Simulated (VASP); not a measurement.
# CdCu2SnS4 (I-42m) in VASP: a series of runs

One crystal, CdCu2SnS4, is run at these levels: r2SCAN, LDA; tasks: relaxation of cell and atoms.

Everything below comes from runs of VASP 6.6.1. Logs are shortened: lines on timing, memory, paths and dates and some standing lists are left out, and cuts for length are marked.

### 1 The structure

Symmetry: I-42m, No. 121, tetragonal system. The conventional cell has a = 5.618 Å, b = 5.618 Å, c = 10.987 Å, α = 90.00°, β = 90.00°, γ = 90.00°. Around Cd (site symmetry -42m) lie 4 S at 2.57 Å. Cu (site symmetry -4) is surrounded by 4 S at 2.32 Å. Sn (site symmetry -42m) has 4 S at 2.46 Å as nearest neighbours. Around S (site symmetry m) lie 2 Cu at 2.32 Å and 1 Sn at 2.46 Å and 1 Cd at 2.57 Å.

The cell is a database's computed one.

### 2 Relaxation of cell and atoms, r2SCAN

Input file INCAR:

```
PREC = Accurate
ENCUT = 600
EDIFF = 1E-6
ISMEAR = 1
SIGMA = 0.1
LREAL = F
LASPH = T
NELM = 80
ALGO = Normal
ISIF = 3
LWAVE = F
LCHARG = F
METAGGA = R2SCAN
LMIXTAU = T
IBRION = 2
NSW = 90
EDIFFG = -0.01
KPAR = 4
```

Input file KPOINTS:

```
regular mesh
0
Gamma
  10 10 10
```

Input file POSCAR:

```
CdCu2SnS4
1.0
   -2.8091540000      2.8091540000      5.4933660000
    2.8091540000     -2.8091540000      5.4933660000
    2.8091540000      2.8091540000     -5.4933660000
Cd Cu Sn S
1 2 1 4
Direct
    0.0000000000      0.0000000000      0.0000000000
    0.7500000000      0.2500000000      0.5000000000
    0.2500000000      0.7500000000      0.5000000000
    0.5000000000      0.5000000000      0.0000000000
    0.3986060000      0.8818200000      0.0000000000
    0.8818200000      0.3986060000      0.0000000000
    0.6013940000      0.6013940000      0.4832140000
    0.1181800000      0.1181800000      0.5167860000
```

Potentials or basis: VASP PAW PBE potentials, release 64 (Cd, Cu, Sn_d, S).

Run with:

```
cat potpaw_PBE.64/Cd/POTCAR potpaw_PBE.64/Cu/POTCAR potpaw_PBE.64/Sn_d/POTCAR potpaw_PBE.64/S/POTCAR > POTCAR
mpirun -np 4 vasp_std > vasp.out
```

OUTCAR:

```text
PREC = Accurate
   ENCUT = 600
   EDIFF = 1E-6
   ISMEAR = 1
   LREAL = F
   LASPH = T
   NELM = 80
   ISIF = 3
   METAGGA = R2SCAN
   IBRION = 2
   NSW = 90
   EDIFFG = -0.01

 ion  position               nearest neighbor table
   1  0.000  0.000  0.000-   8 2.57   5 2.57   6 2.57   7 2.57
   2  0.750  0.250  0.500-   6 2.32   7 2.32   8 2.32   5 2.32
   3  0.250  0.750  0.500-   5 2.32   7 2.32   8 2.32   6 2.32
   4  0.500  0.500  0.000-   8 2.46   6 2.46   7 2.46   5 2.46
   5  0.399  0.882  0.000-   3 2.32   2 2.32   4 2.46   1 2.57
   6  0.882  0.399  0.000-   2 2.32   3 2.32   4 2.46   1 2.57
   7  0.601  0.601  0.483-   2 2.32   3 2.32   4 2.46   1 2.57
   8  0.118  0.118  0.517-   2 2.32   3 2.32   4 2.46   1 2.57

  LATTYP: Found a body centered tetragonal cell.
 ALAT       =     5.6183080000
 C/A-ratio  =     1.9555232643

  Lattice vectors:

 A1 = (  -2.8091540000,   2.8091540000,   5.4933660000)
 A2 = (   2.8091540000,  -2.8091540000,   5.4933660000)
 A3 = (   2.8091540000,   2.8091540000,  -5.4933660000)

Analysis of symmetry for initial positions (statically):
=====================================================================
 Subroutine PRICEL returns:
 Original cell was already a primitive cell.

 Routine SETGRP: Setting up the symmetry group for a
 body centered tetragonal supercell.

 Subroutine GETGRP returns: Found  8 space group operations
 (whereof  8 operations were pure point group operations)
 out of a pool of 16 trial point group operations.

The static configuration has the point symmetry D_2d.

Analysis of symmetry for dynamics (positions and initial velocities):
=====================================================================
 Subroutine PRICEL returns:
 Original cell was already a primitive cell.

 Routine SETGRP: Setting up the symmetry group for a
 body centered tetragonal supercell.

 Subroutine GETGRP returns: Found  8 space group operations
 (whereof  8 operations were pure point group operations)
 out of a pool of 16 trial point group operations.

The dynamic configuration has the point symmetry D_2d.

 Subroutine INISYM returns: Found  8 space group operations
 (whereof  8 operations are pure point group operations),
 and found     1 'primitive' translations

----------------------------------------------------------------------------------------

[... 112 lines left out ...]
   POTIM  = 0.5000    time-step for ionic-motion
   TEBEG  =    0.0;   TEEND  =   0.0 temperature during run
   PSTRESS=    0.0 pullay stress
   NELECT =      72.0000    total number of electrons
   NUPDOWN=      -1.0000    fix difference up-down
   EMIN   =  10.00;   EMAX   =-10.00  energy-range for DOS
   EFERMI =   0.00;   METHOD = LEGACY
   ISMEAR =     1;   SIGMA  =   0.10  broadening in eV -4-tet -1-fermi 0-gaus
   EFERMI_NEDOS =   21; number of points for ismear=-14 and -15
   IALGO  =     38    algorithm
   IMIX   =      4    mixing-type and parameters
     AMIX     =   0.40;   BMIX     =  1.00
     AMIX_MAG =   1.60;   BMIX_MAG =  1.00
  volume/ion in A,a.u.               =      21.68       146.27
  Fermi-wavevector in a.u.,A,eV,Ry     =   1.221338  2.307994 20.295347  1.491666
  Thomas-Fermi vector in A             =   2.356524
   LORBIT       =      0    0 simple, 1 ext, 2 COOP (PROOUT), +10 PAW based schemes
   METAGGA = R2SCAN    functional components
   LHFCALC =     F    Hartree Fock is set to
   AEXX    =    0.0000 exact exchange contribution
   IVDW    =     0    specifies the selected vdW correction
   LEPSILON=     F    determine dielectric tensor
   LRPA    =     F    only Hartree local field effects (RPA)
 conjugate gradient relaxation of ions
 non-spin polarized calculation
 Methfessel and Paxton  Order N= 1 SIGMA  =   0.10
  energy-cutoff  :      600.00
  volume of cell :      173.40
 maximum number of plane-waves:      5821
   NGX = 27   NGY = 27   NGZ = 27

--------------------------------------- Ionic step        1  -------------------------------------------

 number of electron      72.0000011 magnetization

 Free energy of the ion-electron system (eV)
  ---------------------------------------------------
  ext. energy  EPLUGINS =         0.00000000
  ---------------------------------------------------
  free energy    TOTEN  =      -102.73492085 eV

  energy without entropy =     -102.73583109  energy(sigma->0) =     -102.73522426

------------------------ aborting loop because EDIFF is reached ----------------------------------------

  FORCE on cell =-STRESS in cart. coord.  units (eV):
  Direction    XX          YY          ZZ          XY          YZ          ZX
  --------------------------------------------------------------------------------------
  -------------------------------------------------------------------------------------
  Total       -1.6218000     -1.6218000     -1.8174331      0.0000000      0.0000000      0.0000000
  in kB      -14.9850524    -14.9850524    -16.7926560      0.0000000      0.0000000      0.0000000
  external PRESSURE =     -15.5875870 kB  Pullay stress =       0.0000000 kB
[... 239 lines left out ...]
--------------------------------------- Ionic step        7  -------------------------------------------

 number of electron      71.9999992 magnetization

 Free energy of the ion-electron system (eV)
  ---------------------------------------------------
  ext. energy  EPLUGINS =         0.00000000
  ---------------------------------------------------
  free energy    TOTEN  =      -102.75473926 eV

  energy without entropy =     -102.75559893  energy(sigma->0) =     -102.75502582

 E-fermi :   4.4715     XC(G=0): -10.2829

 val. band max:        4.4596984088   @ k =   0.0000   0.0000   0.0000
 cond. band min:       4.7748277773   @ k =   0.0000   0.0000   0.0000
 fundamental gap:      0.3151293685
 Fermi energy:         4.4714705603

 k-point     1 :       0.0000    0.0000    0.0000
  band No.  band energies     occupation
      1     -18.5389      2.00000
      2     -18.5388      2.00000
      3     -18.5302      2.00000
      4     -18.4401      2.00000
      5     -18.4281      2.00000
      6     -10.5706      2.00000
[... 1093 lines left out ...]
     42       9.0733      0.00000
     43       9.8333      0.00000

 [... further k-points ...]

------------------------ aborting loop because EDIFF is reached ----------------------------------------

  FORCE on cell =-STRESS in cart. coord.  units (eV):
  Direction    XX          YY          ZZ          XY          YZ          ZX
  --------------------------------------------------------------------------------------
  -------------------------------------------------------------------------------------
  Total       -0.0009834     -0.0009834     -0.0366416      0.0000000      0.0000000      0.0000000
  in kB       -0.0092784     -0.0092784     -0.3457151      0.0000000      0.0000000      0.0000000
  external PRESSURE =      -0.1214240 kB  Pullay stress =       0.0000000 kB
[... 23 lines left out ...]
  FREE ENERGIE OF THE ION-ELECTRON SYSTEM (eV)
  ---------------------------------------------------
  free  energy   TOTEN  =      -102.7547392604 eV

  energy  without entropy=     -102.7555989307  energy(sigma->0) =     -102.75502582

 reached required accuracy - stopping structural energy minimisation
```

OSZICAR:

```text
N       E                     dE             d eps       ncg     rms          rms(c)
DAV:   1     0.743802809116E+03    0.74380E+03   -0.35905E+04  8864   0.228E+03
DAV:   2     0.232117301972E+02   -0.72059E+03   -0.70173E+03  8772   0.573E+02
[... 73 lines left out ...]
DAV:   1    -0.102754801772E+03   -0.15354E-03   -0.19058E-02 10827   0.950E-01    0.131E-01
DAV:   2    -0.102754766392E+03    0.35380E-04   -0.17051E-03 13440   0.546E-01    0.634E-02
DAV:   3    -0.102754758791E+03    0.76011E-05   -0.34851E-04 12634   0.355E-01    0.462E-02
DAV:   4    -0.102754737402E+03    0.21390E-04   -0.65583E-05 12376   0.149E-01    0.217E-02
DAV:   5    -0.102754737561E+03   -0.15944E-06   -0.15333E-05 13217   0.321E-02    0.560E-03
DAV:   6    -0.102754738810E+03   -0.12484E-05   -0.36426E-06  8047   0.251E-02    0.281E-03
DAV:   7    -0.102754739260E+03   -0.45076E-06   -0.96693E-07  5720   0.131E-02
   7 F= -.10275474E+03 E0= -.10275503E+03  d E =-.904844E-04
```

CONTCAR:

```text
CdCu2SnS4
   1.00000000000000
    -2.7919035291512642    2.7919035291512642    5.4463556880409696
     2.7919035291512642   -2.7919035291512642    5.4463556880409696
     2.7919035291512642    2.7919035291512642   -5.4463556880409696
  Cd              Cu              Sn              S
     1     2     1     4
Direct
     0.0000000000000000    1.0000000000000000    0.0000000000000000
     0.7500000000000000    0.2500000000000000    0.5000000000000000
     0.2500000000000000    0.7500000000000000    0.5000000000000000
     0.5000000000000000    0.5000000000000000    0.0000000000000000
     0.3984988202721702    0.8808291912743125    0.0000000000000000
     0.8808291912743125    0.3984988202721702    0.0000000000000000
     0.6015011797278298    0.6015011797278298    0.4823303710021424
     0.1191708087256874    0.1191708087256874    0.5176696289978577

  0.00000000E+00  0.00000000E+00  0.00000000E+00
  0.00000000E+00  0.00000000E+00  0.00000000E+00
  0.00000000E+00  0.00000000E+00  0.00000000E+00
  0.00000000E+00  0.00000000E+00  0.00000000E+00
  0.00000000E+00  0.00000000E+00  0.00000000E+00
  0.00000000E+00  0.00000000E+00  0.00000000E+00
  0.00000000E+00  0.00000000E+00  0.00000000E+00
  0.00000000E+00  0.00000000E+00  0.00000000E+00
```

Wall time 51 min (4 MPI ranks of Intel Xeon 6975P-C (Granite Rapids), shared host); peak memory 1.2 GiB.

What came out:

- Free energy: -102.7547 eV
- Relaxed volume: 21.23 Å³/atom
- Relaxed cell: a = 6.727 Å, b = 6.727 Å, c = 6.727 Å, α = 130.96°, β = 130.96°, γ = 71.88°
- Space group after relaxing (to 0.05 Å): I-42m (No. 121)
- Energy gained by relaxing: 2.5 meV/atom
- Ionic steps: 7
- Pressure after relaxing: 0.0 GPa
- Largest force after relaxing: 0.005 eV/Å
- Band gap on the k mesh: 0.32 eV, direct

Forces in eV/Å, atoms in the order of the input:
```
Cd   0.000  0.000  0.000
Cu   0.000  0.000  0.000
Cu   0.000  0.000  0.000
Sn   0.000  0.000  0.000
S    0.001 -0.001  0.005
S   -0.001  0.001  0.005
S    0.001  0.001 -0.005
S   -0.001 -0.001 -0.005
```

Step by step:
| step | energy change (eV) | largest force (eV/Å) | pressure (GPa) | volume (Å³) |
| --- | --- | --- | --- | --- |
| 1 | 0.0000 | 0.1267 | -1.56 | 173.40 |
| 2 | -0.0162 | 0.0198 | 0.72 | 168.16 |
| 3 | -0.0196 | 0.0254 | 0.02 | 169.68 |
| 4 | -0.0196 | 0.0246 | 0.09 | 169.60 |
| 5 | -0.0197 | 0.0144 | -0.06 | 169.87 |
| 6 | -0.0197 | 0.0152 | -0.08 | 169.86 |
| 7 | -0.0198 | 0.0052 | -0.01 | 169.81 |

Final structure:
```
Cd Cu Sn S
1.0
    -2.79190    2.79190    5.44636
     2.79190   -2.79190    5.44636
     2.79190    2.79190   -5.44636
Cd Cu Sn S
1 2 1 4
Direct
  0.00000 0.00000 0.00000
  0.75000 0.25000 0.50000
  0.25000 0.75000 0.50000
  0.50000 0.50000 0.00000
  0.39850 0.88083 0.00000
  0.88083 0.39850 0.00000
  0.60150 0.60150 0.48233
  0.11917 0.11917 0.51767
```

Caveat: the PAW data sets were made with another functional, which shifts forces and pressure a little; spin-orbit coupling is left out, which moves the levels of the heavy elements.

### 3 Relaxation of cell and atoms, r2SCAN

This run uses another cell than the first one, of 21.23 Å³/atom, 0.979 times its volume.

INCAR: that of step 2 with these lines changed.

```diff
@@ -2,3 +2,3 @@
 ENCUT = 600
-EDIFF = 1E-6
+EDIFF = 1E-7
 ISMEAR = 1
@@ -16,3 +16,3 @@
 NSW = 90
-EDIFFG = -0.01
+EDIFFG = -0.005
 KPAR = 4
```

KPOINTS is that of step 2.

Input file POSCAR:

```
CdCu2SnS4                               
1.0
   -2.7919035292      2.7919035292      5.4463556880
    2.7919035292     -2.7919035292      5.4463556880
    2.7919035292      2.7919035292     -5.4463556880
  Cd              Cu              Sn              S             
     1     2     1     4
Direct
     0.0000000000000000    1.0000000000000000    0.0000000000000000
     0.7500000000000000    0.2500000000000000    0.5000000000000000
     0.2500000000000000    0.7500000000000000    0.5000000000000000
     0.5000000000000000    0.5000000000000000    0.0000000000000000
     0.3984988202721702    0.8808291912743125    0.0000000000000000
     0.8808291912743125    0.3984988202721702    0.0000000000000000
     0.6015011797278298    0.6015011797278298    0.4823303710021424
     0.1191708087256874    0.1191708087256874    0.5176696289978577
```

Potentials or basis: VASP PAW PBE potentials, release 64 (Cd, Cu, Sn_d, S).

Run with:

```
cat potpaw_PBE.64/Cd/POTCAR potpaw_PBE.64/Cu/POTCAR potpaw_PBE.64/Sn_d/POTCAR potpaw_PBE.64/S/POTCAR > POTCAR
mpirun -np 4 vasp_std > vasp.out
```

It took 22 min on 4 MPI ranks of Intel Xeon 6975P-C (Granite Rapids), shared host; peak memory 1.1 GiB.

It converged, with:

```yaml
Free_energy: -102.7537 eV
Relaxed_volume: 21.22 Å³/atom
Relaxed_cell: a = 6.726 Å, b = 6.726 Å, c = 6.726 Å, α = 130.95°, β = 130.95°, γ = 71.89°
Space_group_after_relaxing_to_0.05_Å: I-42m (No. 121)
Energy_gained_by_relaxing: 0.0 meV/atom
Ionic_steps: 2
Pressure_after_relaxing: 0.0 GPa
Largest_force_after_relaxing: 0.003 eV/Å
Band_gap_on_the_k_mesh: 0.32 eV, direct
```

Forces on the atoms (eV/Å):
```
Cd   0.000  0.000  0.000
Cu   0.000  0.000  0.000
Cu   0.000  0.000  0.000
Sn   0.000  0.000  0.000
S    0.001 -0.001  0.003
S   -0.001  0.001  0.003
S    0.001  0.001 -0.003
S   -0.001 -0.001 -0.003
```

Final structure:
```
CELL_PARAMETERS angstrom
-2.79180 2.79180 5.44498
2.79180 -2.79180 5.44498
2.79180 2.79180 -5.44498
ATOMIC_POSITIONS crystal
Cd 0.00000 0.00000 0.00000
Cu 0.75000 0.25000 0.50000
Cu 0.25000 0.75000 0.50000
Sn 0.50000 0.50000 0.00000
S 0.39851 0.88086 0.00000
S 0.88086 0.39851 0.00000
S 0.60149 0.60149 0.48235
S 0.11914 0.11914 0.51765
```

Levels at points of the mesh, in eV from the valence-band top:
| k point | band 32 | band 33 | band 34 | band 35 | band 36 | band 37 | band 38 | band 39 | band 40 | band 41 |
| --- | --- | --- | --- | --- | --- | --- | --- | --- | --- | --- |
| (0.00, 0.00, 0.00) | -1.49 | -1.45 | -0.02 | -0.02 | 0.00 | 0.32 | 2.30 | 3.42 | 3.76 | 3.93 |
| (0.50, 0.00, 0.00) | -1.25 | -1.15 | -0.97 | -0.74 | -0.70 | 1.79 | 3.15 | 3.63 | 3.90 | 4.43 |
| (0.50, 0.50, 0.00) | -1.35 | -1.12 | -0.52 | -0.43 | -0.34 | 0.96 | 2.84 | 2.89 | 4.30 | 4.36 |
| (0.50, 0.50, 0.50) | -1.53 | -1.21 | -1.10 | -0.55 | -0.55 | 1.77 | 2.28 | 2.28 | 2.75 | 2.98 |

Caveat: the PAW data sets were made with another functional, which shifts forces and pressure a little; spin-orbit coupling is left out, which moves the levels of the heavy elements.

### 4 Relaxation of cell and atoms, LDA

Input file INCAR:

```
PREC     = Accurate       # precision mode
ENCUT    = 600            # plane-wave cutoff, eV
EDIFF    = 1E-6           # SCF threshold, eV
ISMEAR   = 1              # smearing method
SIGMA    = 0.1            # smearing width, eV
LREAL    = F              # projectors in reciprocal space
LASPH    = T              # aspherical terms in the spheres
NELM     = 80             # most SCF steps
ALGO     = Normal         # electronic algorithm
ISIF     = 3              # what is computed and relaxed
LWAVE    = F              # write WAVECAR
LCHARG   = F              # write CHGCAR
IBRION   = 2              # ionic algorithm
NSW      = 90             # ionic steps
EDIFFG   = -0.01          # ionic threshold
KPAR     = 4
```

Input file KPOINTS:

```
Automatic mesh
0
Gamma
  10 10 10
```

Input file POSCAR:

```
CdCu2SnS4
1.0
   -2.8091540000      2.8091540000      5.4933660000
    2.8091540000     -2.8091540000      5.4933660000
    2.8091540000      2.8091540000     -5.4933660000
Cd Cu Sn S
1 2 1 4
Direct
    0.0000000000      0.0000000000      0.0000000000
    0.7500000000      0.2500000000      0.5000000000
    0.2500000000      0.7500000000      0.5000000000
    0.5000000000      0.5000000000      0.0000000000
    0.3986060000      0.8818200000      0.0000000000
    0.8818200000      0.3986060000      0.0000000000
    0.6013940000      0.6013940000      0.4832140000
    0.1181800000      0.1181800000      0.5167860000
```

Potentials or basis: VASP PAW LDA potentials, release 64 (Cd, Cu, Sn_d, S).

Run with:

```
cat potpaw_LDA.64/Cd/POTCAR potpaw_LDA.64/Cu/POTCAR potpaw_LDA.64/Sn_d/POTCAR potpaw_LDA.64/S/POTCAR > POTCAR
mpirun -np 4 vasp_std > vasp.out
```

Run time: 20 min. Hardware: 4 MPI ranks of Intel Xeon Platinum 8559C (Emerald Rapids), shared host; peak memory 1 GiB.

The run converged. Its results:

| Quantity | Value |
| --- | --- |
| Free energy | -37.6366 eV |
| Relaxed volume | 20.10 Å³/atom |
| Relaxed cell | a = 6.620 Å, b = 6.620 Å, c = 6.620 Å, α = 131.17°, β = 131.17°, γ = 71.54° |
| Space group after relaxing (to 0.05 Å) | I-42m (No. 121) |
| Energy gained by relaxing | 27.6 meV/atom |
| Ionic steps | 5 |
| Pressure after relaxing | 0.0 GPa |
| Largest force after relaxing | 0.006 eV/Å |
| Band gap on the k mesh | 0.02 eV, direct |

Forces in eV/Å, atoms in the order of the input:
```
Cd   0.000  0.000  0.000
Cu   0.000  0.000  0.000
Cu   0.000  0.000  0.000
Sn   0.000  0.000  0.000
S    0.003 -0.003 -0.004
S   -0.003  0.003 -0.004
S    0.003  0.003  0.004
S   -0.003 -0.003  0.004
```

The path:
```
step  energy change (eV)  largest force (eV/Å)  pressure (GPa)  volume (Å³)
   1              0.0000                0.1449           -5.07       173.40
   2             -0.1774                0.3144            2.52       156.74
   3             -0.2095                0.2658            0.06       161.12
   4             -0.2189                0.1135            0.01       160.95
   5             -0.2211                0.0055            0.05       160.82
```

Final structure:
```
Cd Cu Sn S
1.0
    -2.73591    2.73591    5.37112
     2.73591   -2.73591    5.37112
     2.73591    2.73591   -5.37112
Cd Cu Sn S
1 2 1 4
Direct
  0.00000 0.00000 0.00000
  0.75000 0.25000 0.50000
  0.25000 0.75000 0.50000
  0.50000 0.50000 0.00000
  0.39803 0.88603 0.00000
  0.88603 0.39803 0.00000
  0.60197 0.60197 0.48800
  0.11397 0.11397 0.51200
```

Levels at points of the mesh, in eV from the valence-band top:
```csv
k point,band 32,band 33,band 34,band 35,band 36,band 37,band 38,band 39,band 40,band 41
"(0.00, 0.00, 0.00)",-1.81,-1.79,-0.03,-0.03,0.00,0.02,1.94,3.14,3.49,3.54
"(0.50, 0.00, 0.00)",-1.58,-1.43,-1.25,-0.89,-0.82,1.52,2.78,3.28,3.63,4.06
"(0.50, 0.50, 0.00)",-1.52,-1.32,-0.66,-0.57,-0.40,0.62,2.46,2.66,3.90,3.92
"(0.50, 0.50, 0.50)",-1.84,-1.48,-1.39,-0.71,-0.71,1.46,1.86,1.86,2.32,2.79
```

Caveat: spin-orbit coupling is left out, which moves the levels of the heavy elements.
